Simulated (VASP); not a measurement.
# Al9C in VASP: a series of runs

Runs on Al9C. Level: PBE. Tasks: single point.

All numbers are computed with VASP 6.6.1; they aren't measurements. Logs are shortened: lines on timing, memory, paths and dates and some standing lists are left out, and cuts for length are marked.

### Step 1. The cell of the first run

The cell holds a slab with vacuum, 10 atoms: a = 2.854 Å, b = 2.854 Å, c = 35.761 Å, α = 90.00°, β = 90.00°, γ = 120.00°.

### Step 2. Single point, PBE, collinear spin

The input, INCAR:

```
SYSTEM = Al9C
PREC = Accurate ; ENCUT = 520
EDIFF = 1E-6 ; ISMEAR = 0
SIGMA = 0.1 ; LREAL = .False.
LASPH = .True. ; NELM = 200
ALGO = Normal ; ISIF = 2
LWAVE = .False. ; LCHARG = .False.
ISPIN = 2 ; MAGMOM = 0 0 0 0 0 0 0 0 0 2
LORBIT = 11 ; LDIPOL = .True.
IDIPOL = 3 ; DIPOL = 0.5 0.5 0.404
GGA = PE ; NBANDS = 30
GGA_COMPAT = .False. ; NELMDL = -8
```

The input, KPOINTS:

```
regular mesh
0
Gamma
  9 9 1
  0 0 0
```

The input, POSCAR:

```
Al9C
1.0
    2.8535431553      0.0000000000      0.0000000000
   -1.4267715776      2.4712408633      0.0000000000
    0.0000000000      0.0000000000     35.7605581613
Al C
9 1
Direct
    0.3333333333      0.6666666667      0.1118550774
    0.0000000000      0.0000000000      0.1774403133
    0.6666666667      0.3333333333      0.2430255492
    0.0000000000      0.0000000000      0.3086107852
    0.3333333333      0.6666666667      0.3736276285
    0.0000000000      0.0000000000      0.4386134276
    0.6666666667      0.3333333333      0.5047341701
    0.0000000000      0.0000000000      0.5701287275
    0.3333333333      0.6666666667      0.6364709985
    0.3333333333      0.6666666667      0.6753406379
```

Potentials or basis: VASP PAW PBE potentials, release 64 (Al, C).

On the command line:

```bash
$ cat potpaw_PBE.64/Al/POTCAR potpaw_PBE.64/C/POTCAR > POTCAR
$ mpirun -np 1 vasp_std > vasp.out
```

OUTCAR:

```text
SYSTEM = Al9C
   PREC = Accurate
   ENCUT = 520
   EDIFF = 1E-6
   ISMEAR = 0
   LREAL = .False.
   LASPH = .True.
   NELM = 200
   ISIF = 2
   ISPIN = 2
   LORBIT = 11
   GGA = PE
   NELMDL = -8

 ion  position               nearest neighbor table
   1  0.333  0.667  0.112-   2 2.87   2 2.87   2 2.87
   2  0.000  0.000  0.177-   3 2.87   1 2.87   3 2.87   1 2.87   3 2.87   1 2.87
   3  0.667  0.333  0.243-   2 2.87   2 2.87   2 2.87   4 2.87   4 2.87   4 2.87
   4  0.000  0.000  0.309-   5 2.85   5 2.85   5 2.85   3 2.87   3 2.87   3 2.87
   5  0.333  0.667  0.374-   6 2.85   6 2.85   6 2.85   4 2.85   4 2.85   4 2.85
   6  0.000  0.000  0.439-   5 2.85   5 2.85   5 2.85   7 2.88   7 2.88   7 2.88
   7  0.667  0.333  0.505-   8 2.86   8 2.86   8 2.86   6 2.88   6 2.88   6 2.88
   8  0.000  0.000  0.570-   7 2.86   7 2.86   7 2.86   9 2.89   9 2.89   9 2.89
   9  0.333  0.667  0.636-  10 1.39   8 2.89   8 2.89   8 2.89
  10  0.333  0.667  0.675-   9 1.39

  LATTYP: Found a hexagonal cell.
 ALAT       =     2.8535431553
 C/A-ratio  =    12.5319843490

  Lattice vectors:

 A1 = (   2.8535431553,   0.0000000000,   0.0000000000)
 A2 = (  -1.4267715776,   2.4712408633,   0.0000000000)
 A3 = (   0.0000000000,   0.0000000000,  35.7605581613)

Analysis of symmetry for initial positions (statically):
=====================================================================
 Subroutine PRICEL returns:
 Original cell was already a primitive cell.

 Routine SETGRP: Setting up the symmetry group for a
 hexagonal supercell.

 Subroutine GETGRP returns: Found  6 space group operations
 (whereof  6 operations were pure point group operations)
 out of a pool of 24 trial point group operations.

The static configuration has the point symmetry C_3v.

Analysis of symmetry for dynamics (positions and initial velocities):
=====================================================================
 Subroutine PRICEL returns:
 Original cell was already a primitive cell.

 Routine SETGRP: Setting up the symmetry group for a
 hexagonal supercell.

 Subroutine GETGRP returns: Found  6 space group operations
 (whereof  6 operations were pure point group operations)
 out of a pool of 24 trial point group operations.

The dynamic configuration has the point symmetry C_3v.

Analysis of structural, dynamic, and magnetic symmetry:
=====================================================================
 Subroutine PRICEL returns:
 Original cell was already a primitive cell.

 Routine SETGRP: Setting up the symmetry group for a
 hexagonal supercell.

 Subroutine GETGRP returns: Found  6 space group operations
 (whereof  6 operations were pure point group operations)
 out of a pool of 24 trial point group operations.

The overall configuration has the point symmetry C_3v.

 Subroutine INISYM returns: Found  6 space group operations
 (whereof  6 operations are pure point group operations),
 and found     1 'primitive' translations

----------------------------------------------------------------------------------------

                                     Primitive cell

  volume of cell :     252.1760

  direct lattice vectors                    reciprocal lattice vectors
     2.853543155  0.000000000  0.000000000     0.350441520  0.202327506  0.000000000
    -1.426771578  2.471240863  0.000000000     0.000000000  0.404655012  0.000000000
     0.000000000  0.000000000 35.760558161     0.000000000  0.000000000  0.027963769

  length of vectors
     2.853543155  2.853543155 35.760558161     0.404655012  0.404655012  0.027963769

  position of ions in fractional coordinates (direct lattice)
     0.333333333  0.666666667  0.111855077
     0.000000000  0.000000000  0.177440313
     0.666666667  0.333333333  0.243025549
     0.000000000  0.000000000  0.308610785
     0.333333333  0.666666667  0.373627629
     0.000000000  0.000000000  0.438613428
     0.666666667  0.333333333  0.504734170
     0.000000000  0.000000000  0.570128727
[... 66 lines left out ...]
   ISTART =      0    job   : 0-new  1-cont  2-samecut
   ICHARG =      2    charge: 1-file 2-atom 10-const
   ISPIN  =      2    spin polarized calculation?
   LNONCOLLINEAR =      F non collinear calculations
   LSORBIT =      F    spin-orbit coupling
   LASPH  =      T    aspherical Exc in radial PAW
   ENCUT  =  520.0 eV  38.22 Ry    6.18 a.u.   5.31  5.31 66.49*2*pi/ulx,y,z
   NELM   =    200;   NELMIN=  2; NELMDL= -8     # of ELM steps
   EDIFF  = 0.1E-05   stopping-criterion for ELM
   LREAL  =      F    real-space projection
   EDIFFG = 0.1E-04   stopping-criterion for IOM
   NSW    =      0    number of steps for IOM
   IBRION =     -1    ionic relax: 0-MD 1-quasi-New 2-CG
   NFREE  =      0    steps in history (QN), initial steepest desc. (CG)
   ISIF   =      2    stress and relaxation
   ISYM   =      2    0-nonsym 1-usesym 2-fastsym
   POTIM  = 0.5000    time-step for ionic-motion
   TEBEG  =    0.0;   TEEND  =   0.0 temperature during run
   PSTRESS=    0.0 pullay stress
   NELECT =      31.0000    total number of electrons
   NUPDOWN=      -1.0000    fix difference up-down
   EMIN   =  10.00;   EMAX   =-10.00  energy-range for DOS
   EFERMI =   0.00;   METHOD = LEGACY
   ISMEAR =     0;   SIGMA  =   0.10  broadening in eV -4-tet -1-fermi 0-gaus
   EFERMI_NEDOS =   21; number of points for ismear=-14 and -15
   IALGO  =     38    algorithm
   IMIX   =      4    mixing-type and parameters
     AMIX     =   0.40;   BMIX     =  1.00
     AMIX_MAG =   1.60;   BMIX_MAG =  1.00
  volume/ion in A,a.u.               =      25.22       170.18
  Fermi-wavevector in a.u.,A,eV,Ry     =   0.814006  1.538248  9.015293  0.662605
  Thomas-Fermi vector in A             =   1.923834
   LORBIT       =     11    0 simple, 1 ext, 2 COOP (PROOUT), +10 PAW based schemes
   GGA     = PE    functional components
   LHFCALC =     F    Hartree Fock is set to
   AEXX    =    0.0000 exact exchange contribution
   IVDW    =     0    specifies the selected vdW correction
   LEPSILON=     F    determine dielectric tensor
   LRPA    =     F    only Hartree local field effects (RPA)
 spin polarized calculation
 Gauss-broadening in eV      SIGMA  =   0.10
  energy-cutoff  :      520.00
  volume of cell :      252.18
 maximum number of plane-waves:      6837
 NGX is ok and might be reduce to    24
   NGX = 11   NGY = 11   NGZ =133

 number of electron      31.0000000 magnetization       0.7667067

 dipolmoment           0.000000      0.000000      0.116323 electrons x Angstroem

 Free energy of the ion-electron system (eV)
  ---------------------------------------------------
  ext. energy  EPLUGINS =         0.00000000
  ---------------------------------------------------
  free energy    TOTEN  =       -31.61825645 eV

  energy without entropy =      -31.59037343  energy(sigma->0) =      -31.60431494

 E-fermi :   2.6457     XC(G=0):  -6.8143

 val. band max:        2.6363497218   @ k =   0.3333   0.2222   0.0000
 cond. band min:       2.6802513322   @ k =   0.3333   0.0000   0.0000
 fundamental gap:      0.0439016104
 Fermi energy:         2.6457246175

 spin component 1

 k-point     1 :       0.0000    0.0000    0.0000
  band No.  band energies     occupation
      1      -9.9563      1.00000
      2      -8.4021      1.00000
      3      -8.1060      1.00000
      4      -7.7090      1.00000
      5      -7.0994      1.00000
      6      -6.3371      1.00000
[... 349 lines left out ...]
     26       4.3138      0.00000
     27       4.5823      0.00000
 Fermi energy:         2.6457246175

 spin component 2

 k-point     1 :       0.0000    0.0000    0.0000
  band No.  band energies     occupation
      1      -9.3841      1.00000
      2      -8.4119      1.00000
      3      -8.1086      1.00000
      4      -7.7017      1.00000
      5      -7.0908      1.00000
      6      -6.3222      1.00000
[... 349 lines left out ...]
     26       4.3238      0.00000
     27       4.5954      0.00000
 [bands above 27 left out]

------------------------ aborting loop because EDIFF is reached ----------------------------------------

 vacuum level on the upper side and lower side of the slab       (xc-potential included)         1.481        -1.502

  FORCE on cell =-STRESS in cart. coord.  units (eV):
  Direction    XX          YY          ZZ          XY          YZ          ZX
  --------------------------------------------------------------------------------------
  -------------------------------------------------------------------------------------
  Total       -1.5174634     -1.5174634     39.8227122     -0.0000000     -0.0000000      0.0000000
  in kB       -9.6410650     -9.6410650    253.0099536     -0.0000000     -0.0000000      0.0000000
  external PRESSURE =      77.9092746 kB  Pullay stress =       0.0000000 kB

 VOLUME and BASIS-vectors are now :
 -----------------------------------------------------------------------------
  energy-cutoff  :      520.00
  volume of cell :      252.18
      direct lattice vectors                 reciprocal lattice vectors
     2.853543155  0.000000000  0.000000000     0.350441520  0.202327506  0.000000000
    -1.426771578  2.471240863  0.000000000     0.000000000  0.404655012  0.000000000
     0.000000000  0.000000000 35.760558161     0.000000000  0.000000000  0.027963769

 POSITION                                       TOTAL-FORCE (eV/Angst)
 -----------------------------------------------------------------------------------
     -0.00000      1.64749      4.00000         0.000000      0.000000     -0.065216
      0.00000      0.00000      6.34536        -0.000000      0.000000      0.039147
      1.42677      0.82375      8.69073        -0.000000      0.000000     -0.045616
      0.00000      0.00000     11.03609         0.000000     -0.000000      0.002029
     -0.00000      1.64749     13.36113         0.000000      0.000000      0.043275
      0.00000      0.00000     15.68506         0.000000     -0.000000      0.177539
      1.42677      0.82375     18.04958        -0.000000     -0.000000     -0.262851
      0.00000      0.00000     20.38812        -0.000000      0.000000      0.214484
     -0.00000      1.64749     22.76056         0.000000     -0.000000    -28.565559
     -0.00000      1.64749     24.15056         0.000000     -0.000000     28.462769
 -----------------------------------------------------------------------------------
    total drift:                                0.000000     -0.000000      0.000008

  FREE ENERGIE OF THE ION-ELECTRON SYSTEM (eV)
  ---------------------------------------------------
  free  energy   TOTEN  =       -31.6182564521 eV

  energy  without entropy=      -31.5903734347  energy(sigma->0) =      -31.60431494

 vacuum level on the upper side and lower side of the slab         9.693         6.677

 total charge

# of ion       s       p       d       tot
------------------------------------------
    1        0.452   0.308   0.000   0.760
    2        0.430   0.336   0.000   0.766
    3        0.431   0.339   0.000   0.770
    4        0.433   0.332   0.000   0.765
    5        0.427   0.345   0.000   0.772
    6        0.434   0.331   0.000   0.765
    7        0.429   0.337   0.000   0.766
    8        0.432   0.336   0.000   0.768
    9        0.564   0.608   0.000   1.172
   10        1.054   1.339   0.000   2.394
--------------------------------------------------
tot          5.085   4.611   0.000   9.697

 magnetization (x)

# of ion       s       p       d       tot
------------------------------------------
    1       -0.005  -0.003   0.000  -0.008
    2       -0.002  -0.003   0.000  -0.005
    3       -0.002  -0.002   0.000  -0.005
    4       -0.001  -0.001   0.000  -0.002
    5       -0.002   0.000   0.000  -0.001
    6        0.000  -0.002   0.000  -0.002
    7        0.002   0.001   0.000   0.003
    8       -0.001   0.004   0.000   0.003
    9        0.031   0.050   0.000   0.080
   10        0.054   0.437   0.000   0.491
--------------------------------------------------
tot          0.075   0.479   0.000   0.554
```

It took 27 min on 1 thread of Oxide Virtual Turin-like, shared host; peak memory 0.55 GiB.

What came out:

| Item | Value |
| --- | --- |
| Free energy | -31.6183 eV |
| Largest force | 28.566 eV/Å |
| Net moment | 0.77 μB per cell |
| Site moments | Al -0.01, -0.00, +0.00, +0.08 (each value once); C +0.49 μB |
| Valence electrons inside the program's atomic spheres | Al 0.76, 0.77, 1.17 (each value once); C 2.39 |

Forces in eV/Å, atoms in the order of the input:
```
Al    0.000   0.000  -0.065
Al    0.000   0.000   0.039
Al    0.000   0.000  -0.046
Al    0.000   0.000   0.002
Al    0.000   0.000   0.043
Al    0.000   0.000   0.178
Al    0.000   0.000  -0.263
Al    0.000   0.000   0.214
Al    0.000   0.000 -28.566
C     0.000   0.000  28.463
```

Levels at points of the mesh, in eV from the Fermi level:
Spin up:
| k point | band 12 | band 13 | band 14 | band 15 | band 16 | band 17 |
| --- | --- | --- | --- | --- | --- | --- |
| (0.00, 0.00, 0.00) | -2.37 | -1.23 | 0.17 | 1.66 | 1.66 | 1.69 |
Spin down:
```csv
k point,band 10,band 11,band 12,band 13,band 14,band 15,band 16,band 17
"(0.00, 0.00, 0.00)",-4.68,-3.34,-1.95,-0.66,0.47,1.80,2.50,2.50
```

Caveat: a moment this small can come from the mesh or the smearing.

### Step 3. Single point, PBE, collinear spin

The input, INCAR:

```
SYSTEM = Al9C
  ALGO = Normal
  DIPOL = 0.5 0.5 0.406
  EDIFF = 1E-6
  ENCUT = 520
  GGA = PE
  GGA_COMPAT = .FALSE.
  IDIPOL = 3
  ISIF = 2
  ISMEAR = 0
  ISPIN = 2
  LASPH = .TRUE.
  LCHARG = .FALSE.
  LDIPOL = .TRUE.
  LORBIT = 11
  LREAL = .FALSE.
  LWAVE = .FALSE.
  MAGMOM = 0 0 0 0 0 0 0 0 0 2
  NBANDS = 30
  NELM = 200
  NELMDL = -8
  PREC = Accurate
  SIGMA = 0.1
```

The input, KPOINTS:

```
k-points
0
G
  9 9 1
  0 0 0
```

Edit POSCAR of step 2 so:

```diff
@@ -17,2 +17,2 @@
     0.3333333333      0.6666666667      0.6364709985
-    0.3333333333      0.6666666667      0.6753406379
+    0.3333333333      0.6666666667      0.6960338272
```

Potentials or basis: VASP PAW PBE potentials, release 64 (Al, C).

On the command line:

```bash
$ cat potpaw_PBE.64/Al/POTCAR potpaw_PBE.64/C/POTCAR > POTCAR
$ mpirun -np 1 vasp_std > vasp.out
```

Run time: 18 min. Hardware: 1 thread of Oxide Virtual Turin-like, shared host; peak memory 0.54 GiB.

It converged, with:

```
Free energy                                           : -37.0934 eV
Largest force                                         : 1.073 eV/Å
Net moment                                            : -0.02 μB per cell
Valence electrons inside the program's atomic spheres : Al 0.76, 0.77, 0.78 (each value once); C 2.00
```

Forces in eV/Å, atoms in the order of the input:
```
Al   0.000  0.000 -0.061
Al   0.000  0.000  0.038
Al   0.000  0.000 -0.018
Al   0.000  0.000 -0.017
Al   0.000  0.000  0.053
Al   0.000  0.000  0.129
Al   0.000  0.000 -0.214
Al   0.000  0.000  0.296
Al   0.000  0.000  0.868
C    0.000  0.000 -1.073
```

Levels at points of the mesh, in eV from the Fermi level:
Spin up:
| k point | band 10 | band 11 | band 12 | band 13 | band 14 | band 15 | band 16 | band 17 | band 18 | band 19 |
| --- | --- | --- | --- | --- | --- | --- | --- | --- | --- | --- |
| (0.00, 0.00, 0.00) | -4.99 | -3.83 | -2.52 | -1.28 | 0.02 | 1.44 | 2.88 | 3.41 | 3.41 | 3.94 |
Spin down:
| k point | band 11 | band 12 | band 13 | band 14 | band 15 | band 16 | band 17 | band 18 |
| --- | --- | --- | --- | --- | --- | --- | --- | --- |
| (0.00, 0.00, 0.00) | -3.83 | -2.52 | -1.29 | 0.02 | 1.44 | 2.88 | 3.40 | 3.40 |

### Step 4. Single point, PBE, collinear spin

The input, INCAR:

```
SYSTEM = Al9C
ALGO = Normal
DIPOL = 0.5 0.5 0.409
EDIFF = 1E-6
ENCUT = 520
GGA = PE
GGA_COMPAT = .FALSE.
IDIPOL = 3
ISIF = 2
ISMEAR = 0
ISPIN = 2
LASPH = .TRUE.
LCHARG = .FALSE.
LDIPOL = .TRUE.
LORBIT = 11
LREAL = .FALSE.
LWAVE = .FALSE.
MAGMOM = 0 0 0 0 0 0 0 0 0 2
NBANDS = 30
NELM = 200
NELMDL = -8
PREC = Accurate
SIGMA = 0.1
```

KPOINTS is that of step 3.

Edit POSCAR of step 3 so:

```diff
@@ -17,2 +17,2 @@
     0.3333333333      0.6666666667      0.6364709985
-    0.3333333333      0.6666666667      0.6960338272
+    0.3333333333      0.6666666667      0.7212012196
```

On the command line:

```bash
$ cat potpaw_PBE.64/Al/POTCAR potpaw_PBE.64/C/POTCAR > POTCAR
$ mpirun -np 1 vasp_std > vasp.out
```

Run time: 26 min. Hardware: 1 thread of Oxide Virtual Turin-like, shared host; peak memory 0.55 GiB.

The run converged. Its results:

```yaml
Free_energy: -35.9182 eV
Largest_force: 0.884 eV/Å
Net_moment: 0.50 μB per cell
Site_moments: Al -0.00, +0.00 (each value once); C +0.28 μB
Valence_electrons_inside_the_program's_atomic_spheres: Al 0.76, 0.77, 0.74 (each value once); C 1.94
```

Forces in eV/Å, atoms in the order of the input:
```
Al   0.000  0.000 -0.085
Al   0.000  0.000  0.037
Al   0.000  0.000  0.006
Al   0.000  0.000 -0.066
Al   0.000  0.000  0.040
Al   0.000  0.000  0.122
Al   0.000  0.000 -0.111
Al   0.000  0.000  0.036
Al   0.000  0.000  0.884
C    0.000  0.000 -0.862
```

Levels at points of the mesh, in eV from the Fermi level:
Spin up:
| k point | band 13 | band 14 | band 15 | band 16 | band 17 | band 18 |
| --- | --- | --- | --- | --- | --- | --- |
| (0.00, 0.00, 0.00) | -1.65 | -0.61 | 0.82 | 2.31 | 3.03 | 3.03 |
Spin down:
```
           k point  band 12  band 13  band 14  band 15  band 16  band 17
(0.00, 0.00, 0.00)    -2.56    -1.23    -0.15     0.97     2.37     3.37
```

Caveat: a moment this small can come from the mesh or the smearing.

### Step 5. The runs side by side

```csv
cell,gap on the mesh (eV),moment (μB),largest force (eV/Å)
"as given, atomic positions A",none,0.77,28.57
"as given, atomic positions B",none,0.02,1.07
"as given, atomic positions C",none,0.50,0.88
```

Alike in all rows: task single point; level PBE; potentials or basis VASP PAW PBE potentials, release 64 (Al, C); spin collinear; k mesh 9 × 9 × 1; cutoff (eV) 520; smearing gaussian 0.1 eV.

Caveats: a moment this small can come from the mesh or the smearing (at least some runs).

Total energies depend on the potentials used, so only differences within one code and one set of settings carry meaning.

The gap in the log of VASP goes by the Fermi energy; the results here count the filled bands.